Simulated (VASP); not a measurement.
# CaF2 (a cell with a defect) in VASP: a series of runs, part 2 of 2

VASP 6.6.1.

### 3 Single point, PBE0, collinear spin

POSCAR

```
CaF2
1.0
    0.0000000000      5.5104352200      5.5104352200
    5.5104352200      0.0000000000      5.5104352200
    5.5104352200      5.5104352200      0.0000000000
Ca F
8 16
Direct
    0.0000000000      0.0000000000      0.0000000000
    0.0000000000      0.0000000000      0.5000000000
    0.0000000000      0.5000000000      0.0000000000
    0.0000000000      0.5000000000      0.5000000000
    0.5000000000      0.0000000000      0.0000000000
    0.5000000000      0.0000000000      0.5000000000
    0.5000000000      0.5000000000      0.0000000000
    0.5000000000      0.5000000000      0.5000000000
    0.1250000000      0.1250000000      0.1250000000
    0.3395672270      0.3395672270      0.4104327730
    0.1604327730      0.1604327730      0.5895672270
    0.3750000000      0.3750000000      0.8750000000
    0.1250000000      0.6250000000      0.1250000000
    0.3750000000      0.8750000000      0.3750000000
    0.1250000000      0.6250000000      0.6250000000
    0.3750000000      0.8750000000      0.8750000000
    0.6250000000      0.1250000000      0.1250000000
    0.8750000000      0.3750000000      0.3750000000
    0.6250000000      0.1250000000      0.6250000000
    0.8750000000      0.3750000000      0.8750000000
    0.6250000000      0.6250000000      0.1250000000
    0.8750000000      0.8750000000      0.3750000000
    0.6250000000      0.6250000000      0.6250000000
    0.8750000000      0.8750000000      0.8750000000
```

INCAR.step1

```
SYSTEM = CaF2
PREC     = Accurate       ! precision mode
ENCUT    = 520            ! plane-wave cutoff, eV
EDIFF    = 1E-5           ! SCF threshold, eV
ISMEAR   = -1             ! smearing method
SIGMA    = 0.01           ! smearing width, eV
LREAL    = Auto         
LASPH    = .TRUE.         ! aspherical terms in the spheres
NELM     = 150            ! most SCF steps
ALGO     = Normal         ! electronic algorithm
ISIF     = 2              ! what is computed and relaxed
LWAVE    = .TRUE.         ! write WAVECAR
ISPIN    = 2              ! spin polarisation
MAGMOM   = 0 0 0 0 0 0 0 0 0 0.52 0.52 0 0 0 0 0 0 0 0 0 0.01 0 0 0.01 ! initial moments
LORBIT   = 11             ! projections on sites
NUPDOWN  = 1.0            ! fixed moment
NBANDS   = 118            ! bands
GGA      = PE             ! functional
NELECT   = 191.0        
LUSENCCL = .FALSE.
```

INCAR.step2

```
SYSTEM = CaF2
PREC     = Accurate       ! precision mode
ENCUT    = 520            ! plane-wave cutoff, eV
EDIFF    = 1E-6           ! SCF threshold, eV
ISMEAR   = -1             ! smearing method
SIGMA    = 0.01           ! smearing width, eV
LREAL    = Auto         
LASPH    = .TRUE.         ! aspherical terms in the spheres
NELM     = 150            ! most SCF steps
ALGO     = Normal         ! electronic algorithm
ISIF     = 2              ! what is computed and relaxed
LWAVE    = .FALSE.        ! write WAVECAR
LCHARG   = .TRUE.         ! write CHGCAR
ISPIN    = 2              ! spin polarisation
MAGMOM   = 0 0 0 0 0 0 0 0 0 0.52 0.52 0 0 0 0 0 0 0 0 0 0.01 0 0 0.01 ! initial moments
LORBIT   = 11             ! projections on sites
NUPDOWN  = 1.0            ! fixed moment
GGA      = PE             ! functional
LHFCALC  = .TRUE.         ! exact exchange
AEXX     = 0.25           ! exact-exchange fraction
PRECFOCK = Fast         
LELF     = .TRUE.         ! ELF
LVHAR    = .TRUE.       
NBANDS   = 118            ! bands
ISTART   = 1            
NELECT   = 191.0        
LUSENCCL = .FALSE.
```

KPOINTS

```
regular mesh
0
G
  1 1 1
  0 0 0
```

Potentials or basis: VASP PAW PBE potentials, release 64 (Ca_sv, F).

The run is started by

```
$ cat potpaw_PBE.64/Ca_sv/POTCAR potpaw_PBE.64/F/POTCAR > POTCAR
$ cp INCAR.step1 INCAR
$ mpirun -np 1 vasp_gam > vasp.out
$ cp INCAR.step2 INCAR
$ mpirun -np 1 vasp_gam > vasp.out
```

OUTCAR:

```text
SYSTEM = CaF2
   PREC = Accurate
   ENCUT = 520
   EDIFF = 1E-6
   ISMEAR = -1
   LREAL = Auto
   LASPH = .TRUE.
   NELM = 150
   ISIF = 2
   ISPIN = 2
   LORBIT = 11
   NUPDOWN = 1.0
   GGA = PE
   LHFCALC = .TRUE.
   AEXX = 0.25
   PRECFOCK = Fast
   ISTART = 1
   NELECT = 191.0

 ion  position               nearest neighbor table
   1  0.000  0.000  0.000-   9 2.39  24 2.39  16 2.39  17 2.39  20 2.39  22 2.39  13 2.39
   2  0.000  0.000  0.500-  22 2.39  14 2.39  15 2.39  18 2.39  19 2.39   9 2.39  24 2.39
   3  0.000  0.500  0.000-  13 2.39  20 2.39   9 2.39  15 2.39  18 2.39  12 2.39  21 2.39  24 2.39

   4  0.000  0.500  0.500-  10 2.18  11 2.18  15 2.39  18 2.39  13 2.39  20 2.39  22 2.39  23 2.39

   5  0.500  0.000  0.000-  16 2.39  17 2.39  14 2.39   9 2.39  12 2.39  19 2.39  21 2.39  24 2.39

   6  0.500  0.000  0.500-  10 2.18  11 2.18  14 2.39  19 2.39  17 2.39  16 2.39  22 2.39  23 2.39

   7  0.500  0.500  0.000-  12 2.39  21 2.39  16 2.39  17 2.39  20 2.39  13 2.39  23 2.39
   8  0.500  0.500  0.500-  23 2.39  14 2.39  15 2.39  18 2.39  19 2.39  21 2.39  12 2.39
   9  0.125  0.125  0.125-   1 2.39   2 2.39   3 2.39   5 2.39
  10  0.340  0.340  0.410-   4 2.18   6 2.18
[... 485 lines left out ...]

 VOLUME and BASIS-vectors are now :
 -----------------------------------------------------------------------------
  energy-cutoff  :      520.00
  volume of cell :      334.65
      direct lattice vectors                 reciprocal lattice vectors
     0.000000000  5.510435220  5.510435220    -0.090736935  0.090736935  0.090736935
     5.510435220  0.000000000  5.510435220     0.090736935 -0.090736935  0.090736935
     5.510435220  5.510435220  0.000000000     0.090736935  0.090736935 -0.090736935

 POSITION                                       TOTAL-FORCE (eV/Angst)
 -----------------------------------------------------------------------------------
      0.00000      0.00000      0.00000         0.633027      0.633027     -0.382664
      2.75522      2.75522      0.00000        -0.633027     -0.633027     -0.382664
      2.75522      0.00000      2.75522        -0.163591      0.163591      0.000000
      5.51044      2.75522      2.75522         2.177305     -2.177305      0.000000
      0.00000      2.75522      2.75522         0.163591     -0.163591      0.000000
      2.75522      5.51044      2.75522        -2.177305      2.177305      0.000000
[... 16 lines left out ...]
      6.88804      6.88804      6.88804        -0.000000     -0.000000     -0.112815
      9.64326      9.64326      9.64326         0.000000      0.000000      0.688299
 -----------------------------------------------------------------------------------
    total drift:                                0.000002     -0.000002     -0.000000

  FREE ENERGIE OF THE ION-ELECTRON SYSTEM (eV)
  ---------------------------------------------------
  free  energy   TOTEN  =      -168.7373845565 eV

  energy  without entropy=     -168.7373845565  energy(sigma->0) =     -168.73738456

 total charge

# of ion       s       p       d       tot
------------------------------------------
    1        2.012   5.864   0.158   8.034
    2        2.012   5.864   0.158   8.034
    3        2.013   5.868   0.162   8.042
    4        2.018   5.881   0.194   8.092
    5        2.013   5.868   0.162   8.042
    6        2.018   5.881   0.194   8.092
[... 16 lines left out ...]
   23        1.740   4.408   0.000   6.148
   24        1.740   4.406   0.000   6.146
--------------------------------------------------
tot         43.989 117.265   1.343 162.597

 magnetization (x)

# of ion       s       p       d       tot
------------------------------------------
    1       -0.000  -0.000  -0.001  -0.001
    2       -0.000  -0.000  -0.001  -0.001
    3       -0.000  -0.000  -0.001  -0.001
    4       -0.001  -0.001  -0.004  -0.005
    5       -0.000  -0.000  -0.001  -0.001
    6       -0.001  -0.001  -0.004  -0.005
[... 16 lines left out ...]
   23        0.000   0.016   0.000   0.016
   24        0.000   0.023   0.000   0.023
--------------------------------------------------
tot          0.009   0.951  -0.011   0.949
```

OUTCAR.step1:

```text
SYSTEM = CaF2
   PREC = Accurate
   ENCUT = 520
   EDIFF = 1E-5
   ISMEAR = -1
   LREAL = Auto
   LASPH = .TRUE.
   NELM = 150
   ISIF = 2
   ISPIN = 2
[... 570 lines left out ...]
--------------------------------------------------
tot         43.887 116.762   1.589 162.238

 magnetization (x)

# of ion       s       p       d       tot
------------------------------------------
    1       -0.000  -0.000  -0.001  -0.002
    2       -0.000  -0.000  -0.001  -0.002
    3       -0.000  -0.000  -0.001  -0.002
    4       -0.000  -0.001  -0.003  -0.004
    5       -0.000  -0.000  -0.001  -0.002
    6       -0.000  -0.001  -0.003  -0.004
[... 16 lines left out ...]
   23        0.000   0.048   0.000   0.049
   24        0.000   0.029   0.000   0.030
--------------------------------------------------
tot          0.006   0.922  -0.013   0.915
```

OSZICAR.step1:

```text
N       E                     dE             d eps       ncg     rms          rms(c)
DAV:   1     0.305190177725E+04    0.30519E+04   -0.11441E+05   472   0.174E+03
DAV:   2     0.224382932476E+03   -0.28275E+04   -0.27429E+04   612   0.516E+02
DAV:   3    -0.126784166205E+03   -0.35117E+03   -0.34874E+03   564   0.196E+02
DAV:   4    -0.144219285016E+03   -0.17435E+02   -0.17401E+02   672   0.396E+01
DAV:   5    -0.145174721658E+03   -0.95544E+00   -0.95520E+00   784   0.813E+00    0.228E+01
DAV:   6    -0.136060914774E+03    0.91138E+01   -0.55406E+01   600   0.218E+01    0.128E+01
DAV:   7    -0.136016330613E+03    0.44584E-01   -0.70422E+00   640   0.767E+00    0.887E+00
DAV:   8    -0.136166226588E+03   -0.14990E+00   -0.10958E+00   624   0.417E+00    0.364E+00
DAV:   9    -0.136643328968E+03   -0.47710E+00   -0.46911E+00   608   0.363E+00    0.717E+00
DAV:  10    -0.136317840953E+03    0.32549E+00   -0.42563E-01   632   0.225E+00    0.352E+00
DAV:  11    -0.136308891825E+03    0.89491E-02   -0.24786E-01   608   0.939E-01    0.410E-01
DAV:  12    -0.136332097945E+03   -0.23206E-01   -0.16977E-02   616   0.466E-01    0.228E-01
DAV:  13    -0.136338924316E+03   -0.68264E-02   -0.10757E-02   616   0.228E-01    0.558E-01
DAV:  14    -0.136339460649E+03   -0.53633E-03   -0.10592E-02   672   0.185E-01    0.210E-01
DAV:  15    -0.136339865603E+03   -0.40495E-03   -0.16936E-03   520   0.915E-02    0.807E-02
DAV:  16    -0.136339898326E+03   -0.32723E-04   -0.12868E-04   544   0.375E-02    0.771E-02
DAV:  17    -0.136339911907E+03   -0.13580E-04   -0.18932E-04   440   0.260E-02    0.152E-02
DAV:  18    -0.136339921503E+03   -0.95961E-05   -0.10173E-05   376   0.141E-02
   1 F= -.13633992E+03 E0= -.13633977E+03  d E =-.297813E-03  mag=     1.0000
```

It took 11 min on 1 × NVIDIA H100 80GB with 1 thread of AMD EPYC 7R13 (Zen 3), shared host; peak memory 1.5 GiB.

What came out:

```
Free energy                                           : -168.7374 eV
Largest force                                         : 3.079 eV/Å
Net moment                                            : 1.00 μB per cell
Site moments                                          : Ca -0.00, -0.01 (each value once); F +0.01, +0.41, +0.02 (each value once) μB
Valence electrons inside the program's atomic spheres : Ca 8.03, 8.04, 8.09 (each value once); F 6.15, 6.04 (each value once)
```

Forces in eV/Å, atoms in the order of the input:
```
Ca   0.633  0.633 -0.383
Ca  -0.633 -0.633 -0.383
Ca  -0.164  0.164  0.000
Ca   2.177 -2.177  0.000
Ca   0.164 -0.164  0.000
Ca  -2.177  2.177  0.000
Ca  -0.633 -0.633  0.383
Ca   0.633  0.633  0.383
F    0.000  0.000 -0.088
F    0.000  0.000  1.033
F    0.000  0.000 -1.033
F    0.000  0.000  0.088
F    0.049  0.327  0.104
F    0.327  0.049 -0.104
F   -0.327 -0.049  0.104
F   -0.049 -0.327 -0.104
F    0.327  0.049  0.104
F    0.049  0.327 -0.104
F   -0.049 -0.327  0.104
F   -0.327 -0.049 -0.104
F    0.000  0.000 -0.688
F    0.000  0.000  0.113
F    0.000  0.000 -0.113
F    0.000  0.000  0.688
```

Caveat: the k points lie up to 0.99 Å⁻¹ apart, too coarse for converged energies, forces and pressures; the cell carries a net charge on a neutralising background, which shifts energy and pressure; the PAW data sets were made with another functional, which shifts forces and pressure a little; the total moment is fixed, so each spin has its own Fermi level and the state may be an excited one.
